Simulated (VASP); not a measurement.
# TaTc (Pm-3m) in VASP: a series of runs, part 2 of 2

VASP 6.6.1. Earlier steps stand in the parts before.

### 5 Band structure, LDA

Contents of INCAR:

```
  ALGO = Normal
  EDIFF = 1E-6
  ENCUT = 520
  GGA = CA
  ISIF = 2
  ISMEAR = 2
  LASPH = True
  LCHARG = False
  LMAXMIX = 4
  LREAL = False
  LWAVE = False
  NBANDS = 19
  NELECT = 23.0
  NELM = 100
  PREC = Accurate
  SIGMA = 0.02
```

Contents of KPOINTS:

```
k-points
0
Gamma
  8 8 8
```

Contents of POSCAR:

```
TaTc
1.0
    3.1720000000      0.0000000000      0.0000000000
    0.0000000000      3.1720000000      0.0000000000
    0.0000000000      0.0000000000      3.1720000000
Ta Tc
1 1
Direct
    0.0000000000      0.0000000000      0.0000000000
    0.5000000000      0.5000000000      0.5000000000
```

Contents of KPOINTS_OPT:

```
path GXMGRX,MR
15
line-mode
reciprocal
 0.0000000000  0.0000000000  0.0000000000  G
 0.0000000000  0.5000000000  0.0000000000  X

 0.0000000000  0.5000000000  0.0000000000  X
 0.5000000000  0.5000000000  0.0000000000  M

 0.5000000000  0.5000000000  0.0000000000  M
 0.0000000000  0.0000000000  0.0000000000  G

 0.0000000000  0.0000000000  0.0000000000  G
 0.5000000000  0.5000000000  0.5000000000  R

 0.5000000000  0.5000000000  0.5000000000  R
 0.0000000000  0.5000000000  0.0000000000  X

 0.5000000000  0.5000000000  0.0000000000  M
 0.5000000000  0.5000000000  0.5000000000  R
```

Potentials or basis: VASP PAW LDA potentials, release 64 (Ta_pv, Tc_pv).

Command:

```bash
$ cat potpaw_LDA.64/Ta_pv/POTCAR potpaw_LDA.64/Tc_pv/POTCAR > POTCAR
$ mpirun -np 1 vasp_std > vasp.out
```

OUTCAR:

```text
EDIFF = 1E-6
   ENCUT = 520
   GGA = CA
   ISIF = 2
   ISMEAR = 2
   LASPH = True
   LREAL = False
   NELECT = 23.0
   NELM = 100
   PREC = Accurate

 ion  position               nearest neighbor table
   1  0.000  0.000  0.000-   2 2.75   2 2.75   2 2.75   2 2.75   2 2.75   2 2.75   2 2.75   2 2.75

   2  0.500  0.500  0.500-   1 2.75   1 2.75   1 2.75   1 2.75   1 2.75   1 2.75   1 2.75   1 2.75

  LATTYP: Found a simple cubic cell.
 ALAT       =     3.1720000000

  Lattice vectors:

 A1 = (   3.1720000000,   0.0000000000,   0.0000000000)
 A2 = (   0.0000000000,   3.1720000000,   0.0000000000)
 A3 = (   0.0000000000,   0.0000000000,   3.1720000000)

Analysis of symmetry for initial positions (statically):
=====================================================================
 Subroutine PRICEL returns:
 Original cell was already a primitive cell.

 Routine SETGRP: Setting up the symmetry group for a
 simple cubic supercell.

 Subroutine GETGRP returns: Found 48 space group operations
 (whereof 48 operations were pure point group operations)
[... 156 lines left out ...]

 Free energy of the ion-electron system (eV)
  ---------------------------------------------------
  ext. energy  EPLUGINS =         0.00000000
  ---------------------------------------------------
  free energy    TOTEN  =       -34.11224973 eV

  energy without entropy =      -34.11215660  energy(sigma->0) =      -34.11222644

 E-fermi :   8.3641     XC(G=0): -13.1605

 val. band max:        8.2891082414   @ k =   0.2500   0.2500   0.0000
 cond. band min:       8.3647458059   @ k =   0.2500   0.1250   0.1250
 fundamental gap:      0.0756375645
 Fermi energy:         8.3640740932

 k-point     1 :       0.0000    0.0000    0.0000
  band No.  band energies     occupation
      1     -29.7045      2.00000
      2     -29.7045      2.00000
      3     -29.7045      2.00000
      4     -25.0197      2.00000
      5     -25.0197      2.00000
      6     -25.0197      2.00000
[... 505 lines left out ...]
      6     -25.0609      2.00000
[... 11 lines left out ...]
     18      15.5899      0.00000
     19      19.6576      0.00000

 [... further k-points ...]
[... 5 lines left out ...]
  --------------------------------------------------------------------------------------
  -------------------------------------------------------------------------------------
  Total      -14.5313275    -14.5313275    -14.5313275     -0.0000000     -0.0000000      0.0000000
  in kB     -729.4849525   -729.4849525   -729.4849525     -0.0000000     -0.0000000      0.0000000
  external PRESSURE =    -729.4849525 kB  Pullay stress =       0.0000000 kB

 VOLUME and BASIS-vectors are now :
 -----------------------------------------------------------------------------
  energy-cutoff  :      520.00
  volume of cell :       31.92
      direct lattice vectors                 reciprocal lattice vectors
     3.172000000  0.000000000  0.000000000     0.315258512  0.000000000  0.000000000
     0.000000000  3.172000000  0.000000000     0.000000000  0.315258512  0.000000000
     0.000000000  0.000000000  3.172000000     0.000000000  0.000000000  0.315258512

 POSITION                                       TOTAL-FORCE (eV/Angst)
 -----------------------------------------------------------------------------------
      0.00000      0.00000      0.00000         0.000000      0.000000      0.000000
      1.58600      1.58600      1.58600         0.000000      0.000000      0.000000
 -----------------------------------------------------------------------------------
    total drift:                                0.000000      0.000000     -0.000000

  FREE ENERGIE OF THE ION-ELECTRON SYSTEM (eV)
  ---------------------------------------------------
  free  energy   TOTEN  =       -34.1122497258 eV

  energy  without entropy=      -34.1121565989  energy(sigma->0) =      -34.11222644
```

OSZICAR:

```text
N       E                     dE             d eps       ncg     rms          rms(c)
DAV:   1     0.222461929451E+03    0.22246E+03   -0.13074E+04  1338   0.122E+03
DAV:   2    -0.296697296439E+02   -0.25213E+03   -0.24736E+03  1461   0.373E+02
DAV:   3    -0.358837550149E+02   -0.62140E+01   -0.61409E+01  1576   0.619E+01
[... 27 lines left out ...]
DAV:   8    -0.932604195335E+04   -0.30608E-06      998
       N       E                     dE             ncg
DAV:   1     0.151154488476E+05   -0.18964E+05      760
DAV:   2     0.101259292910E+05   -0.49895E+04      820
DAV:   3     0.100101865334E+05   -0.11574E+03      998
DAV:   4     0.100093918154E+05   -0.79472E+00      850
DAV:   5     0.100093821280E+05   -0.96873E-02      872
DAV:   6     0.100093818924E+05   -0.23565E-03      936
DAV:   7     0.100093818872E+05   -0.51618E-05      832
DAV:   8     0.100093818871E+05   -0.15482E-06      600
```

stdout:

```text
POSCAR found type information on POSCAR TaTc
 POSCAR found :  2 types and       2 ions
 scaLAPACK will be used
 LDA part: xc-table for (Slater(with rela. corr.)+CA(PZ))
 , standard interpolation
 POSCAR, INCAR and KPOINTS ok, starting setup
 FFT: planning ... GRIDC
 FFT: planning ... GRID_SOFT
 FFT: planning ... GRID
 WAVECAR not read
 entering main loop
 the old and the new charge density differ
 old charge density:    24.00000 new   23.00000
    0.205E+01
 Start KPOINTS_OPT (optional k-point list driver)
k-point batch [1-35\90]
k-point batch [36-70\90]
k-point batch [71-90\90]
```

Wall time 16 s (1 thread of Intel Xeon 6975P-C (Granite Rapids), shared host); peak memory 0.15 GiB.

These settings aren't checked as converged (typed here: ISMEAR = 2; SIGMA = 0.02; NELECT = 23): the numbers below hold their error.

Results:

- Free energy: -34.1122 eV
- Band gap along the path: none (metal or under the smearing width)

Caveat: the cell is charged against a uniform background, so pressure and absolute levels hang on convention; the pressure on the cell as given is tens of GPa; spin-orbit coupling is left out, which moves the levels of the heavy elements.

### 6 Overview

| level | pressure (GPa) |
| --- | --- |
| SCAN | -3.8 |
| TPSS | 0.0 |
| TB-mBJ | - |

Alike in all rows: task band structure; potentials or basis VASP PAW PBE potentials, release 64 (Ta_pv, Tc_pv); no spin polarisation; cell as given; k mesh 8 × 8 × 8; cutoff (eV) 520; smearing fermi-dirac 0.05 eV.

Caveats: the PAW data sets were made with another functional, which shifts forces and pressure a little; spin-orbit coupling is left out, which moves the levels of the heavy elements.

Absolute energies hang on the potentials; compare differences alone.
